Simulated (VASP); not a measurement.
A run of VASP 6.6.1 is set up as follows.

POSCAR

```
Li
1.0
   -1.7374672648      1.7374672648      1.7374672648
    1.7374672648     -1.7374672648      1.7374672648
    1.7374672648      1.7374672648     -1.7374672648
Li
1
Direct
    0.0000000000      0.0000000000      0.0000000000
```

File INCAR.step1:

```
SYSTEM = Li
  ALGO = Normal
  EDIFF = 1E-4
  ENCUT = 520
  GGA = PE
  ISMEAR = -1
  LASPH = .TRUE.
  LCHARG = .FALSE.
  LREAL = .FALSE.
  LWAVE = .TRUE.
  NBANDS = 8
  NELM = 60
  PREC = Accurate
  SIGMA = 0.05
```

File INCAR.step2:

```
SYSTEM = Li
  ALGO = Normal
  EDIFF = 1E-6
  ENCUT = 520
  ISIF = 2
  ISMEAR = -1
  ISTART = 1
  LASPH = .TRUE.
  LCHARG = .TRUE.
  LELF = .TRUE.
  LMIXTAU = .TRUE.
  LREAL = .FALSE.
  LVHAR = .TRUE.
  LWAVE = .FALSE.
  METAGGA = R2SCAN
  NBANDS = 8
  NELM = 60
  PREC = Accurate
  SIGMA = 0.05
```

The input KPOINTS:

```
k-points
0
G
  11 11 11
  0 0 0
```

Potentials or basis: VASP PAW PBE potentials, release 64 (Li_sv).

Launch:

```bash
$ cat potpaw_PBE.64/Li_sv/POTCAR > POTCAR
$ cp INCAR.step1 INCAR
$ mpirun -np 1 vasp_std > vasp.out
$ cp INCAR.step2 INCAR
$ mpirun -np 1 vasp_std > vasp.out
```

Q: Estimate the band gap on the k mesh.

A: None (metal or under the smearing width).

Cost: the r2SCAN single point behind this took 25 s (wall time) on one MPI rank of Intel Xeon Platinum 8488C (Sapphire Rapids). The host was shared with other jobs, which can slow a run.
